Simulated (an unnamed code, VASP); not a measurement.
# VCl2O (VCl2O monolayer) in two plane-wave programs

Aim: how closely do two programs agree when they are given the same cell, functional and k mesh? The cell is taken from a series of runs on this material, whose earlier steps may have relaxed, scaled, displaced or heated it; both programs get it as it stands.

Main program and level: unnamed code; plane waves, with VASP 6.6.1 beside it; LDA, DFT+U.

### Step 1. Starting point

The cell holds 8 atoms: 2 V, 4 Cl and 2 O. Its edges and angles: a = 7.284 Å, b = 3.518 Å, c = 18.329 Å, α = 90.0°, β = 90.0°, γ = 90.0°. It derives from VCl2O. One layer cut from the bulk crystal, unrelaxed. Vacuum lies along c.

### Step 2. The unnamed code: single point, LDA, DFT+U

The unnamed code runs on its default PAW (the set named soft_2) files.

A single point takes one fixed geometry, so differences don't come from the geometry; what else differs is listed under the comparison.

input.yaml reads:

```yaml
crystal:
  lattice:
    - [7.28432, 0.0, 0.0]
    - [0.0, 3.517888, 0.0]
    - [0.0, 0.0, 18.329395]
  atoms:
    - { symbol: V, position: [0.25, 0.0, 0.5], spin: 2.0 }
    - { symbol: V, position: [0.75, 0.0, 0.5], spin: 2.0 }
    - { symbol: Cl, position: [0.25, 0.5, 0.409179] }
    - { symbol: Cl, position: [0.75, 0.5, 0.409179] }
    - { symbol: Cl, position: [0.25, 0.5, 0.590821] }
    - { symbol: Cl, position: [0.75, 0.5, 0.590821] }
    - { symbol: O, position: [0.0, 0.0, 0.5] }
    - { symbol: O, position: [0.5, 0.0, 0.5] }
magnetization:
  spin_polarized: true
kpoints:
  mp_grid: { grid: [5, 10, 1] }
hamiltonian:
  xc: lda
  hubbard:
    sites:
      - { species: V, l: d, u_eff: 3.68 }
      - { site: 0, l: d, u_eff: 3.68, starting_ns: [{ spin: up, occupation_matrix: v1_major }, { spin: down, occupation_matrix: v1_minor }] }
      - { site: 1, l: d, u_eff: 3.68, starting_ns: [{ spin: up, occupation_matrix: v1_major }, { spin: down, occupation_matrix: v1_minor }] }
    projectors: ortho-atomic
    occupation_matrices:
      v1_major:
        matrix:
          - [0.844, 0.0, 0.0, 0.264, 0.0]
          - [0.0, 0.288, 0.0, 0.0, 0.0]
          - [0.0, 0.0, 0.328, 0.0, 0.0]
          - [0.264, 0.0, 0.0, 0.524, 0.0]
          - [0.0, 0.0, 0.0, 0.0, 0.295]
      v1_minor:
        matrix:
          - [0.116, 0.0, 0.0, -0.109, 0.0]
          - [0.0, 0.19, 0.0, 0.0, 0.0]
          - [0.0, 0.0, 0.257, 0.0, 0.0]
          - [-0.109, 0.0, 0.0, 0.259, 0.0]
          - [0.0, 0.0, 0.0, 0.0, 0.194]
scf:
  occupations: { method: fermi_dirac, width: 0.07 }
output:
  eigenvalues: true
```

Launch:

```console
$ dft run input.yaml --threads 4 --pin off --max-ram 8192MiB --backend cpu --events-out ev --progress --plain --runs-dir out
```

Numbers of over 12 decimals in the logs are rounded to 6 here.

The program printed:

```text
Engine: dft, aarch64-unknown-linux-gnu
Pseudopotentials: kind: paw
Pseudopotential: V, paw, valence charge 13, recommended cutoff 420 eV (normal), V.paw
Pseudopotential: Cl, paw, valence charge 7, recommended cutoff 420 eV (normal), Cl.paw
Pseudopotential: O, paw, valence charge 6, recommended cutoff 420 eV (normal), O.paw
Functional definition: SPW92
  exchange = slater_x
  correlation = pw_c
Crystal: 8 atoms, lattice volume = 469.698 Å³
Basis set: ecut = 420 eV, 9139 PW (Γ)
Bands: 43, of which v1, the nominal top of the filled ones, is band 33 counted from 1 (32 counted from 0)
Symmetry: 16 space group operations
Space group: Pmmm (ITA 47), of the structure as read, at distance tolerance 7.8e-5 Å
Magnetic group: BNS 47.249 (UNI 347), of the structure as read, at distance tolerance 7.8e-5 Å
k-points: 18 of 50
Non-local potential: V, projectors of the file, l = 0: 3, l = 1: 2, l = 2: 3, l = 3: 1
Non-local potential: Cl, projectors of the file, l = 0: 2, l = 1: 2, l = 2: 2
Non-local potential: O, projectors of the file, l = 0: 2, l = 1: 2, l = 2: 1
PAW form: soft (Blöchl's): semilocal exchange-correlation on the pseudo side does not see the compensation charge
PAW frozen core: V, regenerated for the run's functional, and the local potential with it (the file was generated under x = pbe(κ = 0.804, μ = 0.219515), c = pbe(β = 0.066725))
PAW frozen core: Cl, regenerated for the run's functional, and the local potential with it (the file was generated under x = pbe(κ = 0.804, μ = 0.219515), c = pbe(β = 0.066725))
PAW frozen core: O, regenerated for the run's functional, and the local potential with it (the file was generated under x = pbe(κ = 0.804, μ = 0.219515), c = pbe(β = 0.066725))
PAW one-centre angular grid: V, 590 points (default); XC on 64 Gauss nodes
PAW one-centre angular grid: Cl, 110 points (default); XC on 64 Gauss nodes
PAW one-centre angular grid: O, 110 points (default); XC on 64 Gauss nodes
Initial density: superposition of atomic densities (neutral atoms: chi_scale 0, normalization atom)
Starting moments: Σ|m| = 4 μB on 2 of 8 sites
Initial wavefunctions: pseudopotential atomic-orbital guess
Functional: x = slater, c = lda
SCF iter   1: F=—  HF=-11014.254387 eV  |F-HF|=—  |Δ(HF+E_count)|=         —  Δρ=5.36e-2 (↑5.36e-2 ↓3.18e-2)  dr2=2.87e1  dr2_m=2.12e0  M=2.000 μB ∫|m|=2.553 μB  β_m=0.30  ethr=3.10e-3  ⟨swp⟩=9.3  Hψ=6708  notcnv=0
preconditioner: auto → Resta (q_TF=auto, 1.967 Å⁻¹)  ε∞=2.3  [insulator: Δε(μ)=1.475 eV  Ē_g=10.669 eV  σ=0.070 eV  W_gap=1.00  n_scr=52 (ndim 8)  ℏωp=12.1 eV  f_vac=0.650  D(μ)=0.00/eV (n_scr^D=0)  ε∞_Penn≈2.3  vacuum switching on, ρ_ref=8.3e-3 e/Å³]
spin=Collinear: Resta preconditioning applied to the charge; magnetization (m = ρ↑ − ρ↓) channel mixes plain (no charge-response kernel on spin).
SCF iter   2: F=—  HF=-11008.749304 eV  |F-HF|=—  |Δ(HF+E_count)|=    5.51e0  Δρ=1.84e-2 (↑1.68e-2 ↓1.84e-2)  dr2=4.14e0  dr2_m=4.53e-1  M=2.036 μB ∫|m|=3.664 μB  β_m=0.30  ethr=3.10e-3  ⟨swp⟩=3.5  Hψ=4339  notcnv=0  defer=60
preconditioner: auto → none  [metal: Δε(μ)=0.200 eV  Ē_g=8.570 eV  σ=0.070 eV  W_gap=0.49  n_scr=52 (ndim 8)  ℏωp=12.1 eV  f_vac=0.652  D(μ)=0.63/eV (n_scr^D=2)]
SCF iter   3: F=—  HF=-11008.507513 eV  |F-HF|=—  |Δ(HF+E_count)|=   2.42e-1  Δρ=1.76e-2 (↑1.76e-2 ↓7.91e-3)  dr2=1.47e0  dr2_m=4.61e-1  M=2.000 μB ∫|m|=3.047 μB  β_m=0.30  ethr=3.10e-3  ⟨swp⟩=3.0  Hψ=3017  notcnv=0  defer=56
SCF iter   4: F=—  HF=-11008.363328 eV  |F-HF|=—  |Δ(HF+E_count)|=   1.44e-1  Δρ=8.74e-3 (↑8.74e-3 ↓6.82e-3)  dr2=1.26e-1  dr2_m=1.81e-1  M=2.000 μB ∫|m|=3.207 μB  β_m=1.00  ethr=2.23e-3  ⟨swp⟩=2.1  Hψ=2137  notcnv=0  defer=56
SCF iter   5: F=—  HF=-11008.394776 eV  |F-HF|=—  |Δ(HF+E_count)|=   3.14e-2  Δρ=2.03e-3 (↑2.03e-3 ↓1.63e-3)  dr2=7.20e-2  dr2_m=8.22e-4  M=2.000 μB ∫|m|=3.263 μB  β_m=1.00  ethr=1.91e-4  ⟨swp⟩=2.0  Hψ=3030  notcnv=0  defer=58
SCF iter   6: F=—  HF=-11008.399436 eV  |F-HF|=—  |Δ(HF+E_count)|=   4.66e-3  Δρ=2.17e-3 (↑2.17e-3 ↓7.61e-4)  dr2=6.06e-2  dr2_m=2.27e-3  M=2.000 μB ∫|m|=3.159 μB  β_m=0.30  ethr=1.09e-4  ⟨swp⟩=2.5  Hψ=2634  notcnv=0  defer=58
SCF iter   7: F=—  HF=-11008.395773 eV  |F-HF|=—  |Δ(HF+E_count)|=   3.66e-3  Δρ=5.89e-4 (↑5.89e-4 ↓2.29e-4)  dr2=1.35e-3  dr2_m=5.81e-4  M=2.000 μB ∫|m|=3.173 μB  β_m=0.30  ethr=9.19e-5  ⟨swp⟩=2.0  Hψ=2170  notcnv=0  defer=58
SCF iter   8: F=—  HF=-11008.398078 eV  |F-HF|=—  |Δ(HF+E_count)|=   2.31e-3  Δρ=5.01e-4 (↑9.80e-5 ↓5.01e-4)  dr2=1.69e-3  dr2_m=2.58e-4  M=2.000 μB ∫|m|=3.172 μB  β_m=0.30  ethr=2.04e-6  ⟨swp⟩=2.1  Hψ=2751  notcnv=0  defer=55
SCF iter   9: F=—  HF=-11008.399097 eV  |F-HF|=—  |Δ(HF+E_count)|=   1.02e-3  Δρ=3.02e-4 (↑3.02e-4 ↓3.01e-4)  dr2=1.25e-5  dr2_m=3.89e-4  M=2.000 μB ∫|m|=3.152 μB  β_m=0.30  ethr=2.04e-6  ⟨swp⟩=2.0  Hψ=1850  notcnv=0  defer=55
Mixer restart at iter 9: flushing history
spin-set hold released at iteration 9 (site moments contracting): the magnetisation degrees of freedom join the quasi-Newton model from the next iteration; the mixer history was flushed
[...]
SCF iter  12: F=—  HF=-11008.400768 eV  |F-HF|=—  |Δ(HF+E_count)|=   2.81e-4  Δρ=2.96e-4 (↑2.96e-4 ↓6.40e-5)  dr2=3.54e-4  dr2_m=1.39e-4  M=2.000 μB ∫|m|=3.087 μB  β_m=0.61  ethr=1.64e-8  ⟨swp⟩=3.2  Hψ=3521  notcnv=0  defer=55
SCF iter  13: F=—  HF=-11008.400910 eV  |F-HF|=—  |Δ(HF+E_count)|=   1.42e-4  Δρ=2.50e-4 (↑1.40e-4 ↓2.50e-4)  dr2=6.85e-4  dr2_m=2.62e-5  M=2.000 μB ∫|m|=3.082 μB  β_m=0.47  ethr=1.64e-8  ⟨swp⟩=3.0  Hψ=3573  notcnv=0  defer=55
SCF iter  14: F=—  HF=-11008.400837 eV  |F-HF|=—  |Δ(HF+E_count)|=   7.39e-5  Δρ=5.78e-5 (↑3.71e-5 ↓5.78e-5)  dr2=3.25e-6  dr2_m=9.41e-6  M=2.000 μB ∫|m|=3.067 μB  β_m=0.74  ethr=1.64e-8  ⟨swp⟩=3.0  Hψ=3357  notcnv=0  defer=55
SCF iter  15: F=—  HF=-11008.400847 eV  |F-HF|=—  |Δ(HF+E_count)|=   1.07e-5  Δρ=1.86e-5 (↑1.86e-5 ↓1.46e-5)  dr2=1.71e-7  dr2_m=1.16e-6  M=2.000 μB ∫|m|=3.059 μB  β_m=0.87  ethr=4.92e-9  ⟨swp⟩=2.2  Hψ=2393  notcnv=0  defer=55
SCF iter  16: F=—  HF=-11008.400849 eV  |F-HF|=—  |Δ(HF+E_count)|=   1.60e-6  Δρ=7.44e-6 (↑6.62e-6 ↓7.44e-6)  dr2=1.07e-6  dr2_m=6.65e-8  M=2.000 μB ∫|m|=3.057 μB  β_m=0.68  ethr=1.52e-10  ⟨swp⟩=13.4  Hψ=6078  notcnv=0
iter 17 did not close the SCF: its close was put off for the exchange–correlation potential of the local minority spin (scf_convergence_deferred on its scf_iter line)
SCF iter  17: F=-11008.400849 eV  HF=-11008.400849 eV  |F-HF|=7.04e-9  |Δ(HF+E_count)|=   2.96e-7  Δρ=1.82e-6 (↑1.82e-6 ↓1.20e-6)  dr2=6.39e-9  dr2_m=8.87e-9  M=2.000 μB ∫|m|=3.056 μB  β_m=0.84  ethr=1.52e-10  ⟨swp⟩=1.4  Hψ=4534  notcnv=0
iter 18 met the thresholds in force, and the SCF goes on: an eigenvalue changes by 1.27 meV, over its tolerance of 1.00 meV (output.eigenvalues, Limitations)
SCF iter  18: F=-11008.400849 eV  HF=-11008.400849 eV  |F-HF|=1.93e-9  |Δ(HF+E_count)|=   1.86e-8  Δρ=5.47e-7 (↑4.27e-7 ↓5.47e-7)  dr2=3.03e-9  dr2_m=3.14e-10  M=2.000 μB ∫|m|=3.056 μB  β_m=0.75  ethr=9.68e-12  ⟨swp⟩=1.4  Hψ=4474  notcnv=0
SCF iter  19: F=-11008.400849 eV  HF=-11008.400849 eV  |F-HF|=2.91e-11  |Δ(HF+E_count)|=  2.60e-10  Δρ=9.85e-8 (↑9.85e-8 ↓5.80e-8)  dr2=5.82e-11  dr2_m=1.74e-11  M=2.000 μB ∫|m|=3.056 μB  ethr=4.58e-12  ⟨swp⟩=1.0  Hψ=4085  notcnv=0
SCF 1 converged in 19 iterations: F = -11008.400849 eV  dr2 = 5.82e-11
  greatest PAW one-centre occupation: 1.000 electrons in one spin orbital (limit 2), on the V atom at site 1 (counted from 0), in its partial waves of l = 0
SCF converged after 19 iterations
an eigenvalue changed by more than its tolerance at an iteration that met the thresholds in force, so the SCF went on 1 time: the last check found none over its tolerance
Magnetization: 2.0001 μB (34.0000 up, 32.0000 down)
Absolute magnetization: 3.0559 μB (∫|ρ↑−ρ↓|, with the PAW one-centre terms)
Spin contamination: 0.0858 ħ² per cell (⟨S²⟩ above its minimum at these occupations)
Per-site moments (μB) at R_I (Å): [(0.882751, 0.7511955), (0.882751, 0.751195), (-0.040048, 0.998990), (-0.040048, 0.998990), (-0.040048, 0.998990), (-0.040048, 0.998990), (-0.141742, 0.7511955), (-0.141742, 0.751195)]
Free energy (F): -11008.400849 eV
Harris-Foulkes:  -11008.400849 eV  (|F-HF|=2.91e-11)
Internal energy: -11008.400595 eV  (E = F + TS)
E sigma→0 (E₀):  -11008.400722 eV
Entropy (-TS):   -0.000253 eV (-0.032 meV/atom)
Fermi energy:    -3.630382 eV
--- Per-component energies (eV) ---
  E_band       = -1239.068427
  E_kinetic    = 1648.756225
  E_local      = -33098.820235  (includes V_loc(G=0)·N_el)
  E_nonlocal   = 130.218787
  E_hartree    = 15762.252912
  E_xc         = -820.444428
  E_vxc        = -992.997982  (∫ρ·V_xc dr)
  E_hubbard    = 6.058573  (on-site DFT+U / exact-exchange correction)
  E_vhub       = -0.006571  (the Hubbard potential's part of the band-sum identity)
  E_paw        = -4910.577842  (= ΣΔE_a)
  E_vpaw       = -450.730876  (= ΣTr[D̂ρ^β])
  E_aug_tail   = 0.005795  (compensation charges beyond the density's cutoff)
  E_ewald      = 10272.501507
  E_core_change = 1.648110  (= ΣΔE_core)
  E_smearing   = -0.000253  (= −TS)
  E_closure    = 0.000000  (closes the sum)
  Σ components = -11008.400849   (vs F -11008.400849, Δ=0.00e0)
--- Specified on-site occupations, and those of the state reported ---
  electrons in the specified blocks: 6.5900 specified, 6.5890 found
  site 0 (l=d) ↓: largest change of an orbital's occupation 0.0008; electrons 1.0160 specified, 1.0156 found; spectral distance 0.0006
  site 1 (l=d) ↓: largest change of an orbital's occupation 0.0008; electrons 1.0160 specified, 1.0156 found; spectral distance 0.0006
  site 0 (l=d) ↑: largest change of an orbital's occupation 0.0005; electrons 2.2790 specified, 2.2789 found; spectral distance 0.0004
  site 1 (l=d) ↑: largest change of an orbital's occupation 0.0005; electrons 2.2790 specified, 2.2789 found; spectral distance 0.0004
--- Band table (eV; the first three rows and the last of 36) ---
  k-point 0 ↑: bands = [... 29 lower, -5.0823, -4.8671, -4.6182, -4.3424, -4.2500, -3.1569, -2.4824, -1.2513, ... 6 higher]
  k-point 1 ↑: bands = [... 29 lower, -4.8252, -4.7410, -4.6804, -4.3530, -4.3170, -3.0758, -2.5344, -1.2077, ... 6 higher]
  k-point 2 ↑: bands = [... 29 lower, -4.8604, -4.6799, -4.5919, -4.5566, -4.3067, -2.8998, -2.6845, -1.3886, ... 6 higher]
  k-point 17 ↓: bands = [... 29 lower, -4.8174, -4.3604, -4.2713, -1.2753, -1.2170, -0.7158, -0.6569, -0.3990, ... 6 higher]
Occupation matrices written to <dir>
```

Wall time 26 s (4 threads of Arm Neoverse V1, shared host); peak memory 1.3 GiB.

[end of part 1 of 2]

[Lines on the potential files, build, host, timing and source positions are cut from VASP's logs without a mark.]

[Logs are printed without paths, hosts, clocks, repeated set-up lines and the standing remarks that a program may print on its own settings, such as how far it seeks lower states.]

[Hosts, paths, dates, database ids (printed as entryN), source tags and the programs' standing remarks are cut or masked in the printed files.]

[VASP runs that did not converge can be left out without a line of their own.]
